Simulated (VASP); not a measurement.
**Core-hole spectrum of CdCl2**

Aim: an X-ray absorption edge of CdCl2 by the supercell core-hole method. The cell has space group R-3m. The start is a cell from a database of measured crystal structures.

Calculated with VASP 6.6.1; LDA; plane waves and PAW (Cl, Cd, Cl), in the first sound run; inputs show where later runs differ.

This is a report of a sequence of runs, with most program output left out.

The database entry behind the starting cell has ideal inner coordinates that were not refined, so it need not match the best structure at ambient conditions.

## (1) The structure

The structure is trigonal, space group R-3m (No. 166). Conventional cell: a = 3.850 Å, b = 3.850 Å, c = 17.460 Å, α = 90.00°, β = 90.00°, γ = 120.00°. Nearest to Cl lie 3 Cd at 2.66 Å. Nearest to Cd lie 6 Cl at 2.66 Å. Farther neighbours and most contacts between anions are not listed.

## (2) Supercell without a hole

The cell without a hole gives, with ICORELEVEL = 1, the Kohn-Sham core levels of the initial state. It is a supercell, which puts a hole 6.2 Å from its nearest image.

INCAR

```
SYSTEM = CdCl2
PREC = Accurate
ENCUT = 400
EDIFF = 1E-05
NELM = 100
ISMEAR = 0
SIGMA = 0.05
LREAL = .FALSE.
ALGO = Normal
GGA = CA
NBANDS = 48
LWAVE = .FALSE.
LCHARG = .FALSE.
KPAR = 8
ICORELEVEL = 1
```

POSCAR

```
CdCl2
1.0
    0.0000000000      2.2227985364     -5.8200000000
    5.7750000000      3.3341978046      0.0000000000
    5.7750000000     -3.3341978046      0.0000000000
Cl Cd Cl
1 3 5
Direct
    0.7500000000      0.7500000000      0.2500000000
    0.0000000000      0.0000000000      0.0000000000
    0.0000000000      0.3333333333      0.3333333333
    0.0000000000      0.6666666667      0.6666666667
    0.7500000000      0.0833333333      0.5833333333
    0.7500000000      0.4166666667      0.9166666667
    0.2500000000      0.2500000000      0.7500000000
    0.2500000000      0.5833333333      0.0833333333
    0.2500000000      0.9166666667      0.4166666667
```

KPOINTS

```
Automatic mesh
0
Gamma
4 4 4
0 0 0
```

PAW data sets: Cl, Cd and Cl (PBE family, release 64).

The run is started by

```sh
mpirun -np 8 vasp_std
```

Wall time 19 s (8 MPI ranks of Intel Xeon 6975P-C (Granite Rapids), shared host); peak memory 2.5 GiB.

These are scalar-relativistic Kohn-Sham levels of the ground state, with no core hole, so they are not binding energies. The PAW data sets were made with PBE, though LDA sets exist; this is a small mismatch.

This step gave:

| Quantity | Value |
| --- | --- |
| free energy (TOTEN) | -27.85 eV |
| Fermi energy | -0.2615 eV |
| pressure | -3.402 GPa |

The two shallowest core shells; atoms whose shallowest level rounds to another's at 0.01 eV are left out. Core levels, by row:

| atom | shell | level below the valence-band top (eV) |
| --- | --- | --- |
| Cl1 | 2s | 244.3 |
| Cl1 | 2p | 183.2 |
| Cd2 | 4s | 100.3 |
| Cd2 | 4p | 61.36 |

## (3) K edge, Wyckoff site Cl c, full hole

This step: supercell core-hole method, LDA, full hole; plane waves and PAW (Cl, Cd, Cl) (VASP 6.6.1).

One core electron is taken from the first atom, which POSCAR lists as a species of its own, and NELECT stays that of the neutral valence shell, so the cell is charged against a background. NBANDS covers the range above the edge. The first density still holds the charge taken from the core, which is what the BRMIX lines of the log report.

INCAR

```
SYSTEM = CdCl2
PREC = Accurate
ENCUT = 400
EDIFF = 1E-06
NELM = 100
ISMEAR = 0
SIGMA = 0.05
LREAL = .FALSE.
ALGO = Normal
GGA = CA
NBANDS = 168
LWAVE = .FALSE.
LCHARG = .FALSE.
KPAR = 8
ICORELEVEL = 2
CLNT = 1
CLN = 1
CLL = 0
CLZ = 1
CH_LSPEC = .TRUE.
CH_NEDOS = 1500
CH_SIGMA = 1
NELECT = 78
```

POSCAR is that of step 2.

KPOINTS is that of step 2.

The run is started by

```sh
mpirun -np 8 vasp_std
```

Elapsed: 80 s, on 8 MPI ranks; peak memory 4 GiB.

This step gave:

```yaml
free_energy_toten: -43.22 eV
fermi_energy: -0.0114 eV
```

Smoothed further by a Gaussian, to a width of roughly 2 to 2.4 eV in all; heights scale with one over the cell volume; the energy axis is the program's own, and the fall at its high end is where NBANDS ends. Imaginary dielectric function times 10^5 against photon energy; read off at these points:

| photon energy (eV) | xx | yy | zz |
| --- | --- | --- | --- |
| 2747.0 | 1.4e-6 | 2.8e-6 | 4.2e-6 |
| 2748.0 | 2.4e-5 | 4.3e-5 | 6.4e-5 |
| 2749.0 | 2.0e-4 | 3.5e-4 | 5.2e-4 |
| 2750.0 | 6.1e-4 | 0.00112 | 0.00163 |
| 2751.0 | 9.1e-4 | 0.00155 | 0.00238 |
| 2752.0 | 0.00438 | 0.00472 | 0.00744 |
| 2753.0 | 0.0418 | 0.0420 | 0.0477 |
| 2754.0 | 0.179 | 0.179 | 0.152 |
| 2755.0 | 0.317 | 0.317 | 0.212 |
| 2755.2 | 0.320 | 0.321 | 0.207 |
| 2756.0 | 0.246 | 0.247 | 0.156 |
| 2757.0 | 0.167 | 0.168 | 0.151 |
| 2758.0 | 0.288 | 0.290 | 0.224 |
| 2759.0 | 0.459 | 0.456 | 0.307 |
| 2759.5 | 0.486 | 0.480 | 0.363 |
| 2760.0 | 0.457 | 0.450 | 0.422 |
| 2760.6 | 0.373 | 0.370 | 0.464 |
| 2761.0 | 0.307 | 0.308 | 0.454 |
| 2762.0 | 0.176 | 0.180 | 0.319 |
| 2763.0 | 0.126 | 0.129 | 0.194 |
| 2764.0 | 0.126 | 0.128 | 0.168 |
| 2765.0 | 0.142 | 0.142 | 0.180 |
| 2766.0 | 0.153 | 0.150 | 0.167 |
| 2767.0 | 0.173 | 0.167 | 0.152 |
| 2768.0 | 0.229 | 0.227 | 0.161 |
| 2769.0 | 0.308 | 0.308 | 0.202 |
| 2770.0 | 0.368 | 0.371 | 0.286 |
| 2770.7 | 0.381 | 0.390 | 0.350 |
| 2771.0 | 0.379 | 0.389 | 0.372 |
| 2771.9 | 0.350 | 0.355 | 0.400 |
| 2772.0 | 0.346 | 0.350 | 0.399 |
| 2773.0 | 0.305 | 0.299 | 0.358 |
| 2774.0 | 0.277 | 0.271 | 0.289 |
| 2775.0 | 0.260 | 0.256 | 0.267 |
| 2776.0 | 0.248 | 0.249 | 0.278 |
| 2777.0 | 0.242 | 0.241 | 0.267 |
| 2778.0 | 0.259 | 0.256 | 0.260 |
| 2779.0 | 0.291 | 0.295 | 0.259 |
| 2780.0 | 0.303 | 0.312 | 0.268 |
| 2781.0 | 0.314 | 0.319 | 0.286 |
| 2782.0 | 0.331 | 0.325 | 0.283 |
| 2782.2 | 0.332 | 0.324 | 0.280 |
| 2783.0 | 0.324 | 0.321 | 0.275 |
| 2784.0 | 0.304 | 0.307 | 0.303 |
| 2785.0 | 0.273 | 0.272 | 0.329 |
| 2786.0 | 0.249 | 0.248 | 0.307 |
| 2787.0 | 0.234 | 0.229 | 0.265 |
| 2788.0 | 0.185 | 0.177 | 0.196 |
| 2789.0 | 0.0978 | 0.0925 | 0.0957 |
| 2790.0 | 0.0287 | 0.0267 | 0.0255 |
| 2791.0 | 0.00483 | 0.00444 | 0.00395 |

The smoothed xx curve reaches a tenth of its top at about 2753 eV.

## (4) K edge, Wyckoff site Cl c, no hole

This step: supercell core-hole method, LDA, no hole; plane waves and PAW (Cl, Cd, Cl) (VASP 6.6.1).

With CLZ = 0 the final states feel no hole, which shows what the hole does. NBANDS covers the range above the edge.

Changes to INCAR since step 3:

```diff
@@ -18,3 +18,3 @@
 CLL = 0
-CLZ = 1
+CLZ = 0
 CH_LSPEC = .TRUE.
@@ -22,2 +22 @@
 CH_SIGMA = 1
-NELECT = 78
```

POSCAR is that of step 3.

KPOINTS is that of step 3.

The run is started by

```sh
mpirun -np 8 vasp_std
```

Run time: 69 s. Hardware: 8 MPI ranks; peak memory 4 GiB.

Numbers from this step:

* free energy (TOTEN): -27.85 eV
* Fermi energy: -0.2083 eV
* pressure: -3.454 GPa

The imaginary dielectric function times 10^5 has structure finer than the step of the table below, so its rows give means over 2 eV, whole bins alone (the curve runs from 2750 to 2794 eV). Peaks (eV: height): xx 2755.5: 0.389, 2760.2: 0.597, 2771.2: 0.358, 2783.6: 0.350; yy 2755.5: 0.389, 2760.2: 0.597, 2771.5: 0.360, 2783.6: 0.353; zz 2755.2: 0.271, 2761.3: 0.525, 2772.6: 0.378, 2785.6: 0.356.

Smoothed further by a Gaussian, to a width of roughly 2 to 2.4 eV in all; heights scale with one over the cell volume; the energy axis is the program's own, and the fall at its high end is where NBANDS ends. Imaginary dielectric function times 10^5 against photon energy; means over each step:

| photon energy (eV) | xx | yy | zz |
| --- | --- | --- | --- |
| 2752 | 0.00603 | 0.00603 | 0.00798 |
| 2754 | 0.174 | 0.173 | 0.146 |
| 2756 | 0.320 | 0.320 | 0.229 |
| 2758 | 0.274 | 0.274 | 0.237 |
| 2760 | 0.551 | 0.551 | 0.404 |
| 2762 | 0.331 | 0.331 | 0.447 |
| 2764 | 0.163 | 0.163 | 0.238 |
| 2766 | 0.155 | 0.155 | 0.197 |
| 2768 | 0.190 | 0.191 | 0.160 |
| 2770 | 0.311 | 0.310 | 0.227 |
| 2772 | 0.346 | 0.348 | 0.354 |
| 2774 | 0.298 | 0.296 | 0.319 |
| 2776 | 0.267 | 0.269 | 0.296 |
| 2778 | 0.253 | 0.250 | 0.272 |
| 2780 | 0.285 | 0.287 | 0.259 |
| 2782 | 0.325 | 0.323 | 0.284 |
| 2784 | 0.343 | 0.344 | 0.300 |
| 2786 | 0.290 | 0.290 | 0.344 |
| 2788 | 0.186 | 0.182 | 0.221 |
| 2790 | 0.0345 | 0.0314 | 0.0374 |
| 2792 | 6.9e-4 | 5.6e-4 | 6.2e-4 |

The smoothed xx curve reaches a tenth of its top at about 2753 eV.

## (5) Summary

This step: supercell core-hole method, LDA; plane waves and PAW (VASP 6.6.1).

Derived from the runs above.

Core-hole runs:

| site | hole | cost (core minutes) |
| --- | --- | --- |
| Cl c | full hole | 10.67 |
| Cl c | no hole | 9.2 |

## (6) Summary of results

```
K edge of Cl c, full hole : xx reaches a tenth of its top at 2753.1 eV on the program's axis; share within the next 5 eV of the next 20 eV: 21 %
K edge of Cl c, no hole   : xx reaches a tenth of its top at 2753.4 eV on the program's axis; share within the next 5 eV of the next 20 eV: 22 %
```

In words: The Cl K edge, for light polarised along x, reaches a tenth of its top at 2753.1 eV on the program's axis. That mark passes over any weaker pre-edge, and only dipole transitions enter. In the charged run (full hole) weight just under or at the onset may be a state bound to the hole or the highest filled band counted as a final state; this wasn't checked, so onset and share of that run are in doubt. Share of the first 20 eV of absorption, for light polarised along x, that lies within 5 eV of each run's own onset: 22 % with no hole and 21 % with full hole. One site of the element was run (Wyckoff letter c). With 9 atoms and a 4×4×4 mesh the peak shapes still carry the imprint of the mesh, and the holes are close enough to feel one another. The fall at the high end is where NBANDS ends. The other core electrons stay frozen, so neither the program's energy axis nor the change of TOTEN is an excitation energy; spectra are aligned at the onset when set beside measurement. The given cell is kept, although it stands at -3.4 GPa at LDA and ENCUT = 400 eV, which holds the mismatch of the given cell with this functional, any error of the entry itself and any basis-set error. The atoms weren't relaxed and carry forces of up to 0.40 eV/Å at LDA in the cell without a hole, so the numbers belong to the given coordinates, and a relaxation would change them. Not tabulated here, as repeats of values shown or as unfit to read for their mesh, reference level or band range: gaps (K edge, supercell without a hole); pressures of a box with vacuum or a charge (K edge); core levels (K edge).

[Lines on the potential files, build, host, timing and source positions are cut from VASP's logs without a mark.]

[Logs are printed without paths, hosts, clocks, repeated set-up lines and the standing remarks that a program may print on its own settings, such as how far it seeks lower states.]

[Hosts, paths, dates, database ids (printed as entryN), source tags and the programs' standing remarks are cut or masked in the printed files.]
